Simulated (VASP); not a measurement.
# YbRh (Pm-3m) in VASP: single point with PBEsol

Aim: the single point of YbRh with PBEsol.

Program: VASP 6.6.1. These are calculated values, not measurements. Logs are shortened: lines on timing, memory, paths and dates and some standing lists are left out, and cuts for length are marked.

**1. The cell of the first run**

Symmetry: Pm-3m, No. 221, cubic system. The conventional cell has a = 3.321 Å, b = 3.321 Å, c = 3.321 Å, α = 90.00°, β = 90.00°, γ = 90.00°. Yb (site symmetry m-3m) has 8 Rh at 2.88 Å and 6 Yb at 3.32 Å within 3.8 Å. Rh (site symmetry m-3m) has 8 Yb at 2.88 Å and 6 Rh at 3.32 Å within 3.8 Å.

**2. Single point, PBEsol**

Contents of INCAR:

```
SYSTEM = YbRh
PREC     = Accurate       ! precision mode
ENCUT    = 600            ! plane-wave cutoff, eV
EDIFF    = 1E-6           ! SCF threshold, eV
ISMEAR   = 0              ! smearing method
SIGMA    = 0.15           ! smearing width, eV
LREAL    = .False.        ! projectors in reciprocal space
LASPH    = .True.         ! aspherical terms in the spheres
NELM     = 200            ! most SCF steps
ALGO     = Normal         ! electronic algorithm
ISIF     = 2              ! what is computed and relaxed
LWAVE    = .False.        ! write WAVECAR
LCHARG   = .False.        ! write CHGCAR
GGA      = PS             ! functional
NBANDS   = 26             ! bands
GGA_COMPAT= .False.      
LMAXMIX  = 6              ! l up to which the mixer works
```

Contents of KPOINTS:

```
regular mesh
0
Gamma
  10 10 10
  0 0 0
```

Contents of POSCAR:

```
YbRh
1.0
    3.3207540000      0.0000000000      0.0000000000
    0.0000000000      3.3207540000      0.0000000000
    0.0000000000      0.0000000000      3.3207540000
Yb Rh
1 1
Direct
    0.5000000000      0.5000000000      0.5000000000
    0.0000000000      0.0000000000      0.0000000000
```

Potentials or basis: VASP PAW PBE potentials, release 64 (Yb, Rh_pv).

Launch:

```
$ cat potpaw_PBE.64/Yb/POTCAR potpaw_PBE.64/Rh_pv/POTCAR > POTCAR
$ mpirun -np 1 vasp_std > vasp.out
```

OUTCAR:

```text
SYSTEM = YbRh
   PREC = Accurate
   ENCUT = 600
   EDIFF = 1E-6
   ISMEAR = 0
   LREAL = .False.
   LASPH = .True.
   NELM = 200
   ISIF = 2
   GGA = PS

 ion  position               nearest neighbor table
   1  0.500  0.500  0.500-   2 2.88   2 2.88   2 2.88   2 2.88   2 2.88   2 2.88   2 2.88   2 2.88

   2  0.000  0.000  0.000-   1 2.88   1 2.88   1 2.88   1 2.88   1 2.88   1 2.88   1 2.88   1 2.88

  LATTYP: Found a simple cubic cell.
 ALAT       =     3.3207540000

  Lattice vectors:

 A1 = (   3.3207540000,   0.0000000000,   0.0000000000)
 A2 = (   0.0000000000,   3.3207540000,   0.0000000000)
 A3 = (   0.0000000000,   0.0000000000,   3.3207540000)

Analysis of symmetry for initial positions (statically):
=====================================================================
 Subroutine PRICEL returns:
 Original cell was already a primitive cell.

 Routine SETGRP: Setting up the symmetry group for a
 simple cubic supercell.

 Subroutine GETGRP returns: Found 48 space group operations
 (whereof 48 operations were pure point group operations)
 out of a pool of 48 trial point group operations.

The static configuration has the point symmetry O_h .

Analysis of symmetry for dynamics (positions and initial velocities):
=====================================================================
 Subroutine PRICEL returns:
 Original cell was already a primitive cell.

 Routine SETGRP: Setting up the symmetry group for a
 simple cubic supercell.

 Subroutine GETGRP returns: Found 48 space group operations
 (whereof 48 operations were pure point group operations)
 out of a pool of 48 trial point group operations.

The dynamic configuration has the point symmetry O_h .

 Subroutine INISYM returns: Found 48 space group operations
 (whereof 48 operations are pure point group operations),
 and found     1 'primitive' translations

----------------------------------------------------------------------------------------

                                     Primitive cell

  volume of cell :      36.6193

  direct lattice vectors                    reciprocal lattice vectors
     3.320754000  0.000000000  0.000000000     0.301136429  0.000000000  0.000000000
     0.000000000  3.320754000  0.000000000     0.000000000  0.301136429  0.000000000
     0.000000000  0.000000000  3.320754000     0.000000000  0.000000000  0.301136429

  length of vectors
     3.320754000  3.320754000  3.320754000     0.301136429  0.301136429  0.301136429

  position of ions in fractional coordinates (direct lattice)
     0.500000000  0.500000000  0.500000000
     0.000000000  0.000000000  0.000000000

  ion indices of the primitive-cell ions
   primitive index   ion index
                 1           1
                 2           2

----------------------------------------------------------------------------------------

 KPOINTS: regular mesh

Automatic generation of k-mesh.
 Grid dimensions read from file:
 generate k-points for:   10   10   10

 Generating k-lattice:

  Cartesian coordinates                     Fractional coordinates (reciprocal lattice)
     0.030113643  0.000000000  0.000000000     0.100000000  0.000000000  0.000000000
     0.000000000  0.030113643  0.000000000     0.000000000  0.100000000  0.000000000
     0.000000000  0.000000000  0.030113643     0.000000000  0.000000000  0.100000000

  Length of vectors
     0.030113643  0.030113643  0.030113643

  Shift w.r.t. Gamma in fractional coordinates (k-lattice)
     0.000000000  0.000000000  0.000000000

 Subroutine IBZKPT returns following result:
 ===========================================

 Found     56 irreducible k-points:

 Following reciprocal coordinates:
            Coordinates               Weight
  0.000000  0.000000  0.000000      1.000000
  0.100000  0.000000  0.000000      6.000000
  0.200000  0.000000  0.000000      6.000000
  0.300000  0.000000  0.000000      6.000000
  0.400000  0.000000  0.000000      6.000000
  0.500000  0.000000  0.000000      3.000000
[... 16 lines left out ...]
  0.200000  0.100000  0.100000     24.000000
  0.300000  0.100000  0.100000     24.000000
 [... further k-points ...]
   k-points           NKPTS =     56   k-points in BZ     NKDIM =     56   number of bands    NBANDS=     26
   number of dos      NEDOS =    301   number of ions     NIONS =      2
   total plane-waves  NPLWV =  21952
   dimension x,y,z NGX =    28 NGY =   28 NGZ =   28
   dimension x,y,z NGXF=    56 NGYF=   56 NGZF=   56
   ions per type =               1   1
   NGX,Y,Z   is equivalent  to a cutoff of  14.02, 14.02, 14.02 a.u.
   NGXF,Y,Z  is equivalent  to a cutoff of  28.04, 28.04, 28.04 a.u.
 SYSTEM =  YbRh
   PREC   = accura    normal or accurate (medium, high low for compatibility)
   ISTART =      0    job   : 0-new  1-cont  2-samecut
   ICHARG =      2    charge: 1-file 2-atom 10-const
   ISPIN  =      1    spin polarized calculation?
   LNONCOLLINEAR =      F non collinear calculations
   LSORBIT =      F    spin-orbit coupling
   LASPH  =      T    aspherical Exc in radial PAW
   ENCUT  =  600.0 eV  44.10 Ry    6.64 a.u.   6.63  6.63  6.63*2*pi/ulx,y,z
   NELM   =    200;   NELMIN=  2; NELMDL= -5     # of ELM steps
   EDIFF  = 0.1E-05   stopping-criterion for ELM
   LREAL  =      F    real-space projection
   EDIFFG = 0.1E-04   stopping-criterion for IOM
   NSW    =      0    number of steps for IOM
   IBRION =     -1    ionic relax: 0-MD 1-quasi-New 2-CG
   NFREE  =      0    steps in history (QN), initial steepest desc. (CG)
   ISIF   =      2    stress and relaxation
   ISYM   =      2    0-nonsym 1-usesym 2-fastsym
   POTIM  = 0.5000    time-step for ionic-motion
   TEBEG  =    0.0;   TEEND  =   0.0 temperature during run
   PSTRESS=    0.0 pullay stress
   NELECT =      39.0000    total number of electrons
   NUPDOWN=      -1.0000    fix difference up-down
   EMIN   =  10.00;   EMAX   =-10.00  energy-range for DOS
   EFERMI =   0.00;   METHOD = LEGACY
   ISMEAR =     0;   SIGMA  =   0.15  broadening in eV -4-tet -1-fermi 0-gaus
   EFERMI_NEDOS =   21; number of points for ismear=-14 and -15
   IALGO  =     38    algorithm
   IMIX   =      4    mixing-type and parameters
     AMIX     =   0.40;   BMIX     =  1.00
     AMIX_MAG =   1.60;   BMIX_MAG =  1.00
  volume/ion in A,a.u.               =      18.31       123.56
  Fermi-wavevector in a.u.,A,eV,Ry     =   1.671833  3.159307 38.028650  2.795027
  Thomas-Fermi vector in A             =   2.757087
   LORBIT       =      0    0 simple, 1 ext, 2 COOP (PROOUT), +10 PAW based schemes
   GGA     = PS    functional components
   LHFCALC =     F    Hartree Fock is set to
   AEXX    =    0.0000 exact exchange contribution
   IVDW    =     0    specifies the selected vdW correction
   LEPSILON=     F    determine dielectric tensor
   LRPA    =     F    only Hartree local field effects (RPA)
 non-spin polarized calculation
 Gauss-broadening in eV      SIGMA  =   0.15
  energy-cutoff  :      600.00
  volume of cell :       36.62
 maximum number of plane-waves:      1246
 NGX is ok and might be reduce to    28
   NGX = 13   NGY = 13   NGZ = 13

 number of electron      39.0000004 magnetization

 Free energy of the ion-electron system (eV)
  ---------------------------------------------------
  ext. energy  EPLUGINS =         0.00000000
  ---------------------------------------------------
  free energy    TOTEN  =       -13.16907417 eV

  energy without entropy =      -13.10408243  energy(sigma->0) =      -13.13657830

 E-fermi :   5.6544     XC(G=0): -12.7423

 val. band max:        5.6520530429   @ k =   0.5000   0.2000   0.0000
 cond. band min:       5.6643317277   @ k =   0.4000   0.3000   0.1000
 fundamental gap:      0.0122786849
 Fermi energy:         5.6544200784

 k-point     1 :       0.0000    0.0000    0.0000
  band No.  band energies     occupation
      1     -45.3894      2.00000
      2     -39.8949      2.00000
      3     -39.8949      2.00000
      4     -39.8949      2.00000
      5     -17.4205      2.00000
      6     -17.4205      2.00000
[... 18 lines left out ...]
     25      14.0766      0.00000
     26      14.9782      0.00000

 k-point     2 :       0.1000    0.0000    0.0000
  band No.  band energies     occupation
      1     -45.3875      2.00000
      2     -39.8981      2.00000
      3     -39.8945      2.00000
      4     -39.8945      2.00000
      5     -17.4785      2.00000
      6     -17.4178      2.00000
[... 18 lines left out ...]
     25      13.9780      0.00000
     26      14.4314      0.00000

 k-point     3 :       0.2000    0.0000    0.0000
  band No.  band energies     occupation
      1     -45.3825      2.00000
      2     -39.9064      2.00000
      3     -39.8935      2.00000
      4     -39.8935      2.00000
      5     -17.6268      2.00000
      6     -17.4107      2.00000
[... 18 lines left out ...]
     25      13.5898      0.00000
     26      13.7221      0.00000

 k-point     4 :       0.3000    0.0000    0.0000
  band No.  band energies     occupation
      1     -45.3764      2.00000
      2     -39.9165      2.00000
      3     -39.8922      2.00000
      4     -39.8922      2.00000
      5     -17.8040      2.00000
      6     -17.4018      2.00000
[... 18 lines left out ...]
     25      13.4090      0.00000
     26      13.5780      0.00000

 k-point     5 :       0.4000    0.0000    0.0000
  band No.  band energies     occupation
      1     -45.3714      2.00000
      2     -39.9247      2.00000
      3     -39.8911      2.00000
      4     -39.8911      2.00000
      5     -17.9427      2.00000
      6     -17.3946      2.00000
[... 18 lines left out ...]
     25      13.1570      0.00000
     26      14.3804      0.00000

 k-point     6 :       0.5000    0.0000    0.0000
  band No.  band energies     occupation
      1     -45.3695      2.00000
      2     -39.9278      2.00000
      3     -39.8907      2.00000
      4     -39.8907      2.00000
      5     -17.9947      2.00000
      6     -17.3919      2.00000
[... 427 lines left out ...]
 k-point    21 :       0.5000    0.5000    0.0000
  band No.  band energies     occupation
      1     -45.3406      2.00000
      2     -39.9338      2.00000
      3     -39.9338      2.00000
      4     -39.8872      2.00000
      5     -17.8779      2.00000
      6     -17.8779      2.00000
[... 18 lines left out ...]
     25      13.1791      0.00000
     26      15.1783      0.00000

 k-point    22 :       0.1000    0.1000    0.1000
  band No.  band energies     occupation
      1     -45.3835      2.00000
      2     -39.8982      2.00000
      3     -39.8982      2.00000
      4     -39.8960      2.00000
      5     -17.4854      2.00000
      6     -17.4638      2.00000
[... 18 lines left out ...]
     25      12.7061      0.00000
     26      16.3107      0.00000

 k-point    23 :       0.2000    0.1000    0.1000
  band No.  band energies     occupation
      1     -45.3781      2.00000
      2     -39.9065      2.00000
      3     -39.8972      2.00000
      4     -39.8959      2.00000
      5     -17.6169      2.00000
      6     -17.4638      2.00000
[... 18 lines left out ...]
     25      12.8673      0.00000
     26      15.3446      0.00000

 k-point    24 :       0.3000    0.1000    0.1000
  band No.  band energies     occupation
      1     -45.3715      2.00000
      2     -39.9170      2.00000
      3     -39.8958      2.00000
      4     -39.8953      2.00000
      5     -17.7883      2.00000
      6     -17.4491      2.00000
[... 18 lines left out ...]
     25      12.9859      0.00000
     26      14.6549      0.00000

 [... further k-points ...]

------------------------ aborting loop because EDIFF is reached ----------------------------------------

  FORCE on cell =-STRESS in cart. coord.  units (eV):
  Direction    XX          YY          ZZ          XY          YZ          ZX
  --------------------------------------------------------------------------------------
  -------------------------------------------------------------------------------------
  Total        0.1196372      0.1196372      0.1196372      0.0000000      0.0000000      0.0000000
  in kB        5.2343995      5.2343995      5.2343995      0.0000000      0.0000000      0.0000000
  external PRESSURE =       5.2343995 kB  Pullay stress =       0.0000000 kB

 VOLUME and BASIS-vectors are now :
 -----------------------------------------------------------------------------
  energy-cutoff  :      600.00
  volume of cell :       36.62
      direct lattice vectors                 reciprocal lattice vectors
     3.320754000  0.000000000  0.000000000     0.301136429  0.000000000  0.000000000
     0.000000000  3.320754000  0.000000000     0.000000000  0.301136429  0.000000000
     0.000000000  0.000000000  3.320754000     0.000000000  0.000000000  0.301136429

 POSITION                                       TOTAL-FORCE (eV/Angst)
 -----------------------------------------------------------------------------------
      1.66038      1.66038      1.66038         0.000000      0.000000      0.000000
      0.00000      0.00000      0.00000         0.000000      0.000000      0.000000
 -----------------------------------------------------------------------------------
    total drift:                                0.000000      0.000000      0.000000

  FREE ENERGIE OF THE ION-ELECTRON SYSTEM (eV)
  ---------------------------------------------------
  free  energy   TOTEN  =       -13.1690741692 eV

  energy  without entropy=      -13.1040824305  energy(sigma->0) =      -13.13657830
```

It used 130 s of CPU time on 1 thread of Intel Xeon 8481C, on a shared host.

What came out:

```
Free energy            : -13.1691 eV
Pressure               : 0.5 GPa
Band gap on the k mesh : zero (an odd number of electrons rules out a gap without spin polarisation)
```

Caveat: the PAW data sets were made with another functional, which shifts forces and pressure a little; spin-orbit coupling is left out, which moves the levels of the heavy elements.
